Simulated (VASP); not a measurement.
# PtSe2: structure and properties in VASP

Aim: relax PtSe2 with r2SCAN, compute its properties on that cell and hold them against experiment. The steps: relaxing cell and atoms (r2SCAN), second relaxation, single point with fields (r2SCAN), band structure (r2SCAN), density of states (r2SCAN), vibrations at Γ (r2SCAN) and bands along the symmetry lines (r2SCAN + SOC). The start is a cell from a database of measured crystal structures.

Method: r2SCAN; plane waves and PAW (Pt, Se), in the first sound run; inputs show where later runs differ, in VASP 6.6.1.

Experimental background.

“Metal-to-insulator transition in Pt-doped TiSe2 driven by emergent network of narrow transport channels” (2019, arxiv:1912.08246) quotes from earlier work for PtSe2, 1T (literature value): lattice constant a (a of the 1T cell) 3.7278 Å [literature experimental value used as calculation input; measurement temperature not …]; lattice constant c (c of the 1T cell) 5.0813 Å [literature experimental value used as calculation input; measurement temperature not …].

For PtSe2, CdI2-type (1T) (single crystal grown by chemical vapour transport, 300 K), “Experimental evidence of type-II Dirac fermions in PtSe2” (2017, arxiv:1703.04242) gives, by Raman spectroscopy: Raman mode (Eg, in-plane Se vibration) about 175 cm⁻¹; Raman mode (A1g, out-of-plane Se vibration) 205 cm⁻¹.

This is a report of a sequence of runs, with most program output left out.

## Step 1: Set-up

Before any relaxation, the start is as follows. The structure is trigonal, space group P-3m1 (No. 164). The conventional cell has a = 3.728 Å, b = 3.728 Å, c = 5.031 Å, α = 90.00°, β = 90.00°, γ = 120.00°. Nearest to Pt lie 6 Se at 2.51 Å. Nearest to Se lie 3 Pt at 2.51 Å. Farther neighbours and most contacts between anions are not listed.

## Step 2: Relaxing cell and atoms (r2SCAN)

Properties are meant for the cell that this level of theory prefers, so cell and atoms are relaxed first (ISIF = 3) until forces and stress are small; EDIFFG sets the threshold. r2SCAN adds the kinetic-energy density, costs more than a GGA and is run with LASPH.

INCAR reads:

```
SYSTEM = PtSe2
PREC = Accurate
ENCUT = 400
EDIFF = 1E-06
NELM = 100
ISMEAR = 0
SIGMA = 0.05
LREAL = .FALSE.
ALGO = Normal
METAGGA = R2SCAN
LASPH = .TRUE.
NBANDS = 17
LORBIT = 11
LWAVE = .FALSE.
LCHARG = .FALSE.
KPAR = 2
IBRION = 2
NSW = 60
ISIF = 3
EDIFFG = -0.01
```

POSCAR reads:

```
PtSe2
1.0
    3.7278000000      0.0000000000      0.0000000000
   -1.8639000000      3.2283695002      0.0000000000
    0.0000000000      0.0000000000      5.0313000000
Pt Se
1 2
Direct
    0.0000000000      0.0000000000      0.0000000000
    0.3333333333      0.6666666667      0.2550000000
    0.6666666667      0.3333333333      0.7450000000
```

KPOINTS reads:

```
Automatic mesh
0
Gamma
6 6 4
0 0 0
```

Potentials, in the order of the species: Pt and Se (PBE family, release 64).

Run with:

```sh
> mpirun -np 2 vasp_std
```

The job ended after 4.2 min (2 MPI ranks of AMD EPYC 9R45, shared host; peak memory 0.31 GiB).

The gap is read on the k-mesh alone, so it is an upper bound where the band edges lie off the mesh. The bonds form layers, held to each other by dispersion, which r2SCAN holds only at short range, so the spacing between them may come out too wide. The PAW data sets were made with PBE, which is usual practice but a small mismatch for other functionals. After so large a change of volume the plane waves of the start cell no longer fit, so the final stress carries a basis-set error. The run keeps the 12 symmetry operations of its start, so it cannot find a distortion of lower symmetry.

Relaxation path:

```tsv
step	energy less that of the first step (eV)	largest force (eV/Å)	pressure (GPa)	volume (Å³)
1	0.0000	0.0761	3.73	60.55
2	0.0225	0.6724	-4.67	64.77
3	-0.0185	0.2450	0.04	62.19
4	-0.0250	0.1992	0.03	62.56
5	-0.0390	0.0572	0.09	63.68
6	-0.0487	0.1928	0.56	65.91
7	-0.0538	0.0493	-0.41	66.86
8	-0.0544	0.0590	-1.12	67.60
9	-0.0572	0.0726	-0.88	67.79
10	-0.0588	0.0884	-0.58	68.02
11	-0.0589	0.0938	-0.49	68.09
12	-0.0595	0.0213	-0.01	67.79
13	-0.0595	0.0151	0.03	67.77
14	-0.0595	0.0140	0.03	67.76
15	-0.0595	0.0111	0.04	67.75
16	-0.0595	0.0087	0.07	67.76
17	-0.0595	0.0035	0.01	67.79
```

```tsv
cell as run	before	after	change
a (Å)	3.728	3.726	-0.0 %
b (Å)	3.728	3.726	-0.0 %
c (Å)	5.031	5.637	+12.0 %
volume (Å³/atom)	20.18	22.60	+12.0 %
```

The atoms that moved most (Å, as changes of fractional coordinates times the final cell):

```tsv
atom	dx	dy	dz	length
Se3	0.000	0.000	0.132	0.132
Se2	0.000	0.000	-0.132	0.132
```

Final coordinates:

```cif
data_structure
_symmetry_space_group_name_H-M 'P 1'
_symmetry_Int_Tables_number 1
_cell_length_a 3.7264
_cell_length_b 3.7264
_cell_length_c 5.6372
_cell_angle_alpha 90.000
_cell_angle_beta 90.000
_cell_angle_gamma 120.000
_cell_volume 67.79
loop_
_atom_site_label
_atom_site_type_symbol
_atom_site_fract_x
_atom_site_fract_y
_atom_site_fract_z
_atom_site_occupancy
Pt1 Pt 0.00000 0.00000 0.00000 1
Se2 Se 0.33333 0.66667 0.23162 1
Se3 Se 0.66667 0.33333 0.76838 1
```

A gap read on the k-mesh alone can miss the band edges.

Numbers from this step:

| Property | Result |
| --- | --- |
| electrons | 22 |
| bands | 17 |
| irreducible k-points | 24 |
| symmetry operations | 12 |
| free energy (TOTEN) | -81.4854 eV |
| Fermi energy | 5.045 eV |
| pressure | 0.006074 GPa |
| metallic | no |
| valence top at k | 0, 0, 0 |
| conduction bottom at k | 0.3333, 0.3333, 0 |
| least direct gap at k | 0, 0.1667, 0.25 |
| SCF cycles over all ionic steps | 113 |
| gap on the k-mesh | 0.6035 eV |
| least direct gap on the k-mesh | 1.272 eV |

It ends with a largest force of 0.004 eV/Å and a pressure of 0.01 GPa. The volume lies +12.0 % from that of the database's start.

## Step 3: Second relaxation

A relaxation keeps the plane waves of the cell it began with, so it is repeated from the new cell, on a basis made for it.

INCAR is that of step 2.

POSCAR reads:

```
PtSe2
1.0
    3.7264270972      0.0000000000      0.0000000000
   -1.8632135486      3.2271805315      0.0000000000
    0.0000000000      0.0000000000      5.6372337924
Pt Se
1 2
Direct
    0.0000000000      0.0000000000      0.0000000000
    0.3333333333      0.6666666667      0.2316206540
    0.6666666667      0.3333333333      0.7683793460
```

KPOINTS is that of step 2.

Run with:

```sh
> mpirun -np 2 vasp_std
```

Elapsed: 3.1 min, on 2 MPI ranks; peak memory 0.32 GiB.

The steps of the relaxation:

```tsv
step	energy less that of the first step (eV)	largest force (eV/Å)	pressure (GPa)	volume (Å³)
1	0.0000	0.0039	0.09	67.79
2	0.0000	0.0271	-0.09	67.92
3	0.0000	0.0252	-0.09	67.90
4	-0.0001	0.0252	-0.06	67.92
5	-0.0002	0.0272	-0.03	67.98
6	-0.0003	0.0310	0.04	68.10
7	-0.0003	0.0317	0.06	68.15
8	-0.0004	0.0290	0.04	68.24
9	-0.0007	0.0207	-0.01	68.53
10	-0.0007	0.0022	-0.12	69.10
11	-0.0007	0.0088	-0.07	68.88
12	-0.0007	0.0285	0.21	68.82
13	-0.0007	0.0027	0.00	68.86
```

```tsv
conventional cell, symmetrised	before	after	change
a (Å)	3.726	3.722	-0.1 %
b (Å)	3.726	3.722	-0.1 %
c (Å)	5.637	5.740	+1.8 %
volume (Å³/atom)	22.60	22.95	+1.6 %
```

The atoms that moved most (Å, as changes of fractional coordinates times the final cell):

```tsv
atom	dx	dy	dz	length
Se3	0.000	0.000	0.021	0.021
Se2	0.000	0.000	-0.021	0.021
```

Final coordinates:

```xyz
3
Lattice="3.7220 0.0000 0.0000 -1.8610 3.2234 0.0000 0.0000 0.0000 5.7397" Properties=species:S:1:pos:R:3 pbc="T T T"
Pt    0.0000    0.0000    0.0000
Se    0.0000    2.1489    1.3087
Se    1.8610    1.0745    4.4310
```

Numbers from this step:

| Property | Result |
| --- | --- |
| free energy (TOTEN) | -81.4941 eV |
| Fermi energy | 4.766 eV |
| pressure | 0.001886 GPa |
| SCF cycles over all ionic steps | 77 |
| gap on the k-mesh | 0.7683 eV |
| least direct gap on the k-mesh | 1.332 eV |

It ends with a largest force of 0.003 eV/Å and a pressure of 0.00 GPa.

## Step 4: Single point with fields (r2SCAN)

A single point on the relaxed cell gives a clean self-consistent state, with density, ELF and potential written out.

Edit INCAR of step 3 so:

```diff
@@ -14,7 +14,5 @@
 LWAVE = .FALSE.
-LCHARG = .FALSE.
-KPAR = 2
-IBRION = 2
-NSW = 60
-ISIF = 3
-EDIFFG = -0.01
+LCHARG = .TRUE.
+ISIF = 2
+LELF = .TRUE.
+LVHAR = .TRUE.
```

POSCAR reads:

```
PtSe2
1.0
    3.7220097560      0.0000000000      0.0000000000
   -1.8610048780      3.2233550018      0.0000000000
    0.0000000000      0.0000000000      5.7396978028
Pt Se
1 2
Direct
    0.0000000000      0.0000000000      0.0000000000
    0.3333333333      0.6666666667      0.2279998373
    0.6666666667      0.3333333333      0.7720001627
```

KPOINTS is that of step 3.

Run with:

```sh
> mpirun -np 2 vasp_std
```

Elapsed: 27 s, on 2 MPI ranks; peak memory 0.26 GiB.

Numbers from this step:

- SCF cycles: 13
- bands: 18
- free energy (TOTEN): -81.4948 eV
- Fermi energy: 4.772 eV
- pressure: 0.02234 GPa
- gap on the k-mesh: 0.7684 eV

Valence electrons inside each PAW sphere by angular momentum. Sphere charges, by row:

```tsv
atom	s (e)	p (e)	d (e)	tot (e)
Pt1	0.669	0.696	7.976	9.341
Se2	1.478	2.287	0.059	3.824
Se3	1.478	2.287	0.059	3.824
```

Valence density in the ac plane at fractional y = 0.000, with atoms of Pt within 0.2 Å of it. It is the smooth field of the valence electrons, not physical close to the nuclei.

Ten even steps from '_' (0.0 e/Å³) to '@' (3.6 e/Å³), each cell a mean:
```
%%##++::..__________..--++##
**++--::..__________..::==++
==--::..____________....::--
......__________________....
____________________________
____________________________
____________________________
____________________________
____________________________
____________________________
____________________________
____________________________
____________________________
____________________________
____________________________
____________________________
....______________________..
--::....______________....::
**++--....__________..::--++
%%##==::..__________..--++##
@@%%++--..__________..==**%%
```
Columns run along a (3.7 Å), rows up along c (5.7 Å). Atoms in or near the plane, at fractional coordinates: Pt at (0.00, 0.00).

Electrostatic potential energy in the ac plane at fractional y = 0.000, with atoms of Pt within 0.2 Å of it. With pseudopotentials it is smooth inside the atoms' cores, unlike the true potential.

Ten even steps from '_' (-63 eV) to '@' (5 eV), each cell a mean:
```
____..++%%@@@@@@@@@@##==..__
__..--**%%@@@@@@@@@@%%++--..
====**%%@@@@@@@@@@@@@@%%**==
##%%%%@@@@@@%%%%%%@@@@@@%%%%
@@@@@@@@@@@@%%%%%%@@@@@@@@@@
@@@@@@@@@@@@%%%%@@@@@@@@@@@@
@@@@@@@@@@@@@@@@@@@@@@@@@@@@
@@@@@@@@@@@@@@@@@@@@@@@@@@@@
@@@@@@@@@@@@@@@@@@@@@@@@@@@@
@@@@@@@@@@@@@@@@@@@@@@@@@@@@
@@@@@@@@@@@@@@@@@@@@@@@@@@@@
@@@@@@@@@@@@@@@@@@@@@@@@@@@@
@@@@@@@@@@@@@@@@@@@@@@@@@@@@
@@@@@@@@@@@@@@@@@@@@@@@@@@@@
@@@@@@@@@@@@@@%%@@@@@@@@@@@@
@@@@@@@@@@@@%%%%%%@@@@@@@@@@
%%%%@@@@@@@@%%%%%%@@@@@@@@%%
++**##%%@@@@@@%%@@@@@@%%##++
..::==##%%@@@@@@@@@@%%**--::
____::++%%@@@@@@@@@@%%==..__
____..++%%@@@@@@@@@@##--____
```
Columns run along a (3.7 Å; values clipped at the 3rd and 97th percentile), rows up along c (5.7 Å). Atoms in or near the plane, at fractional coordinates: Pt at (0.00, 0.00).

ELF in the ac plane at fractional y = 0.000, with atoms of Pt within 0.2 Å of it. It is the smooth field of the valence electrons, not physical close to the nuclei.

Ten even steps from '_' (0.00) to '@' (0.72), each cell a mean:
```
____..====--::::::--==--..__
....::==================::..
========++**######**++======
++++====**%%%%%%%%##**====++
------==**%%@@@@@@%%**==----
::::::==**%%@@@@@@%%**--::::
__....--++%%@@@@@@##++::....
______::==**%%%%##**--..____
________..::--==--::..______
____________....____________
____________________________
________..::----::::..______
______..--++####**++--..____
____..--++%%@@@@@@##++::..__
....::--**%%@@@@@@%%++--::..
------==**%%@@@@@@%%**------
++======**%%@@@@%%%%**======
++++====++##########++====++
::::--====++++++++++====--::
____..====----::----==--..__
..__..====--::..::--==--____
```
Columns run along a (3.7 Å), rows up along c (5.7 Å). Atoms in or near the plane, at fractional coordinates: Pt at (0.00, 0.00).

In this run the pressure is 0.02 GPa, small enough to go on.

## Step 5: Band structure (r2SCAN)

Levels along the symmetry lines show where the bands peak and cross; KPOINTS_OPT computes them in the converged potential.

Edit INCAR of step 4 so:

```diff
@@ -11,8 +11,6 @@
 LASPH = .TRUE.
-NBANDS = 17
+NBANDS = 24
 LORBIT = 11
 LWAVE = .FALSE.
-LCHARG = .TRUE.
-ISIF = 2
-LELF = .TRUE.
-LVHAR = .TRUE.
+LCHARG = .FALSE.
+KPAR = 2
```

POSCAR is that of step 4.

KPOINTS is that of step 4.

KPOINTS_OPT reads:

```
Line mode
16
Line-mode
Reciprocal
  0.00000000   0.00000000   0.00000000 GAMMA
  0.50000000   0.00000000   0.00000000 M

  0.50000000   0.00000000   0.00000000 M
  0.33333333   0.33333333   0.00000000 K

  0.33333333   0.33333333   0.00000000 K
  0.00000000   0.00000000   0.00000000 GAMMA

  0.00000000   0.00000000   0.00000000 GAMMA
  0.00000000   0.00000000   0.50000000 A

  0.00000000   0.00000000   0.50000000 A
  0.50000000   0.00000000   0.50000000 L

  0.50000000   0.00000000   0.50000000 L
  0.33333333   0.33333333   0.50000000 H

  0.33333333   0.33333333   0.50000000 H
  0.00000000   0.00000000   0.50000000 A

  0.50000000   0.00000000   0.50000000 L
  0.50000000   0.00000000   0.00000000 M

  0.33333333   0.33333333   0.00000000 K
  0.33333333   0.33333333   0.50000000 H
```

Run with:

```sh
> mpirun -np 2 vasp_std
```

Elapsed: 1.9 min, on 2 MPI ranks; peak memory 0.34 GiB; 3.8 min of CPU time.

Spin-orbit coupling is off here; with elements this heavy it splits and shifts levels by tenths of an eV or more.

This step gave:

```
bands                             : 24
Fermi energy                      : 4.709 eV
pressure                          : 0.01929 GPa
least gap on mesh and path        : 0.6479 eV
least direct gap on mesh and path : 1.332 eV
valence top at k                  : 0.04444, 0.04444, 0
conduction bottom at k            : 0.2889, 0.2889, 0
```

Electronic bands along the path, in eV, zero at the valence-band top; v1 is the highest filled band, c1 the lowest empty one:

```tsv
point	v4	v3	v2	v1	c1	c2	c3	c4
Γ	-2.29	-0.70	-0.70	-0.02	2.26	2.26	4.76	5.09
0.53 of the way	-3.11	-1.72	-1.30	-1.00	1.42	2.15	5.40	7.18
M	-3.09	-2.83	-2.76	-2.67	1.46	2.44	4.96	6.35
0.53 of the way	-3.23	-3.05	-2.23	-1.50	1.19	1.27	5.09	7.68
K	-3.41	-2.77	-1.59	-1.59	0.75	0.75	4.92	8.60
0.47 of the way	-3.14	-2.01	-1.88	-0.40	1.04	1.83	5.84	7.84
Γ	-2.29	-0.70	-0.70	-0.02	2.26	2.26	4.76	5.09
0.47 of the way	-2.28	-0.76	-0.76	-0.74	2.40	2.40	5.19	5.64
A	-2.28	-1.60	-0.84	-0.84	2.56	2.56	5.51	6.60
0.53 of the way	-3.03	-1.42	-1.16	-1.03	0.86	1.85	5.17	6.95
L	-3.19	-2.85	-2.51	-1.55	1.88	2.02	4.55	5.65
0.47 of the way	-3.22	-3.18	-1.99	-1.77	1.61	2.13	5.31	6.48
H	-3.39	-3.36	-1.99	-1.99	1.87	1.87	6.71	7.63
0.53 of the way	-3.04	-1.31	-1.26	-0.99	0.88	1.54	6.04	7.31
A	-2.28	-1.60	-0.84	-0.84	2.56	2.56	5.51	6.60
jump to L	-3.19	-2.85	-2.51	-1.55	1.88	2.02	4.55	5.65
0.53 of the way	-3.17	-2.86	-2.65	-2.13	1.81	2.18	4.45	6.13
M	-3.09	-2.83	-2.76	-2.67	1.46	2.44	4.96	6.35
jump to K	-3.41	-2.77	-1.59	-1.59	0.75	0.75	4.92	8.60
0.47 of the way	-3.41	-3.02	-1.79	-1.79	1.24	1.24	5.58	8.51
H	-3.39	-3.36	-1.99	-1.99	1.87	1.87	6.71	7.63
```

Of the projections kept (Pt, Se), the largest for each band there; the rest of the weight can lie on other orbitals:

```tsv
point	v4	v3	v2	v1	c1	c2	c3	c4
Γ	Pt 0.85	Se 0.90	Se 0.90	Se 0.99	Se 0.59	Se 0.59	Se 0.56	Se 0.54
M	Pt 0.95	Se 0.88	Se 0.80	Pt 0.81	Pt 0.56	Se 0.59	Pt 0.56	Se 0.54
K	Pt 0.98	Se 0.78	Pt 0.65	Pt 0.65	Pt 0.58	Pt 0.58	Pt 0.60	Se 0.71
Γ	Pt 0.85	Se 0.90	Se 0.90	Se 0.99	Se 0.59	Se 0.59	Se 0.56	Se 0.54
A	Se 0.98	Pt 0.68	Se 0.90	Se 0.90	Se 0.59	Se 0.59	Pt 0.51	Se 0.55
L	Pt 1.00	Pt 0.91	Se 0.79	Se 0.88	Se 0.56	Pt 0.51	Pt 0.54	Se 0.76
```

The path lowers the gap by 0.12 eV against the mesh alone, so a band edge lies off the mesh.

## Step 6: Density of states (r2SCAN)

Here the states are counted by energy and projected on the atoms. The mesh is finer than in the run before.

Edit INCAR of step 5 so:

```diff
@@ -5,3 +5,3 @@
 NELM = 100
-ISMEAR = 0
+ISMEAR = -5
 SIGMA = 0.05
@@ -16 +16,2 @@
 KPAR = 2
+NEDOS = 2001
```

POSCAR is that of step 5.

KPOINTS reads:

```
Automatic mesh
0
Gamma
9 9 5
0 0 0
```

Run with:

```sh
> mpirun -np 2 vasp_std
```

Elapsed: 63 s, on 2 MPI ranks; peak memory 0.36 GiB.

Numbers from this step:

| Item | Value |
| --- | --- |
| irreducible k-points | 50 |
| free energy (TOTEN) | -81.4957 eV |
| Fermi energy | 4.514 eV |
| pressure | 0.003926 GPa |
| valence top at k | 0.1111, 0, 0 |
| conduction bottom at k | 0, 0.2222, 0.4 |
| least direct gap at k | 0, 0.2222, 0.2 |
| gap on the k-mesh | 0.6971 eV |
| least direct gap on the k-mesh | 0.9163 eV |

The density of states has structure finer than the step of the table below, so its rows give means over 1 eV, whole bins alone (the curve runs from -12.0 to 8.62 eV). Peaks (eV: height): total -5.7: 7.89, -4.4: 5.43, -3.1: 9.88, 1.8: 5.46; Pt d -6.1: 2.01, -5.8: 3.95, -4.3: 2.57, -3.1: 6.77; Se p -5.7: 1.84, -4.4: 1.23, -1.6: 1.44, 1.8: 2.14; Pt p -2.1: 0.233, -1.6: 0.251, 7.1: 0.223, 8.3: 0.43; Se s -5.3: 0.133, -4.4: 0.118, -3.0: 0.133, 7.1: 0.141.

States under -12.0 eV and over 8.6 eV are left out. The density of states by energy, zero at the valence-band top; means over each step; values in states/eV/cell:

```tsv
energy (eV)	total	Pt d	Se p	Pt p	Se s	Pt s	Se d
-8	0	0	0	0	0	0	0
-7	0.604	0.121	0.160	0.00312	0.00970	0.107	0.00393
-6	3.74	1.68	0.884	0.0560	0.0422	0.153	0.0298
-5	2.62	1.11	0.608	0.0682	0.0529	0.103	0.0196
-4	2.95	1.72	0.498	0.0722	0.0436	0.0335	0.0227
-3	2.93	1.78	0.410	0.0707	0.0415	0.132	0.0203
-2	2.76	0.880	0.927	0.181	0.0267	0.0175	0.0114
-1	2.03	0.448	0.887	0.138	0.0156	0.00517	0.00762
0	0.322	0.0403	0.175	0.0146	0.00275	0.00134	6.2e-4
1	1.49	0.520	0.452	0.0122	0.0469	0.00452	0.0243
2	2.50	0.808	0.969	0.0116	0.0344	0.00497	0.0357
3	0.00198	5.9e-4	8.3e-4	3.7e-6	0	0	2.2e-5
4	0.00486	2.2e-4	5.6e-4	6.8e-5	1.9e-4	0.00118	4.3e-4
5	1.06	0.0450	0.152	0.0286	0.0285	0.257	0.0967
6	1.23	0.0328	0.172	0.0788	0.0610	0.224	0.108
7	1.34	0.0396	0.120	0.128	0.0824	0.0460	0.128
8	2.20	0.0800	0.159	0.250	0.0546	0.0219	0.291
```

The gap on this mesh is 0.70 eV, over the 0.65 eV of the band run, since this mesh misses a band edge. In the top eV of the valence band the largest shares in the PAW spheres are Se p 51 %, Pt d 16 % and Pt p 6 %; in the lowest eV of the conduction band, Pt d 34 % and Se p 32 %. The rest lies in smaller channels or between the spheres.

## Step 7: Vibrations at Γ (r2SCAN)

Zone-centre modes test whether the atoms sit at a minimum within this cell. IBRION = 6 takes the force constants from differences of forces between displaced cells, so the forces must be tight.

INCAR reads:

```
SYSTEM = PtSe2
PREC = Accurate
ENCUT = 400
EDIFF = 1E-08
NELM = 100
ISMEAR = 0
SIGMA = 0.05
LREAL = .FALSE.
ALGO = Normal
METAGGA = R2SCAN
LASPH = .TRUE.
NBANDS = 17
LORBIT = 11
LWAVE = .FALSE.
LCHARG = .FALSE.
KPAR = 2
IBRION = 6
NFREE = 2
POTIM = 0.015
ISIF = 2
NSW = 1
```

POSCAR is that of step 6.

KPOINTS reads:

```
Automatic mesh
0
Gamma
13 13 8
0 0 0
```

Run with:

```sh
> mpirun -np 2 vasp_std
```

Elapsed: 30 min, on 2 MPI ranks; peak memory 1.7 GiB.

The last energy, forces, stress and levels in OUTCAR belong to the last displaced cell, not to the cell of POSCAR.

Numbers from this step:

* bands: 17
* irreducible k-points: 147
* pressure of the cell: -0.001494 GPa
* largest force of the cell: 0.001732 eV/Å

Transverse limit, no LO-TO splitting. Modes at Γ, with each element's share of the kinetic energy:

```tsv
mode	frequency (cm⁻¹)	symmetry	Pt %	Se %
1	-0.1	acoustic	55	45
2	0.0	acoustic	55	45
3	0.0	acoustic	55	45
4	177.1	Eg	0	100
5	177.1	Eg	0	100
6	206.1	A1g	0	100
7	216.9	Eu	45	55
8	216.9	Eu	45	55
9	229.7	A2u	45	55
```

Displacements in mode 4 (177.1 cm⁻¹), the largest set to 1:
```
Pt1  0.00  0.00  0.00
Se2  0.00  1.00  0.00
Se3  0.00 -1.00  0.00
```

Displacements in mode 9 (229.7 cm⁻¹), the largest set to 1:
```
Pt1  0.00  0.00 -0.81
Se2  0.00  0.00  1.00
Se3  0.00  0.00  1.00
```

The three acoustic modes lie within 0.1 cm⁻¹ of zero, and all others are real. By the characters of their eigenvectors the optical modes sort into (cm⁻¹) Raman active: Eg 177, A1g 206; infrared active: Eu 217, A2u 230. With a centre of inversion no mode is active in both.

(Part 1 of 2 ends here.)

[Lines on the potential files, build, host, timing and source positions are cut from VASP's logs without a mark.]

[Logs are printed without paths, hosts, clocks, repeated set-up lines and the standing remarks that a program may print on its own settings, such as how far it seeks lower states.]

[Hosts, paths, dates, database ids (printed as entryN), source tags and the programs' standing remarks are cut or masked in the printed files.]

[A measured line is paired with the nearest computed mode of its activity, which favours agreement.]

[In band tables of VASP the shares of atoms and orbitals are scaled to a sum of 1 inside the atoms' spheres.]
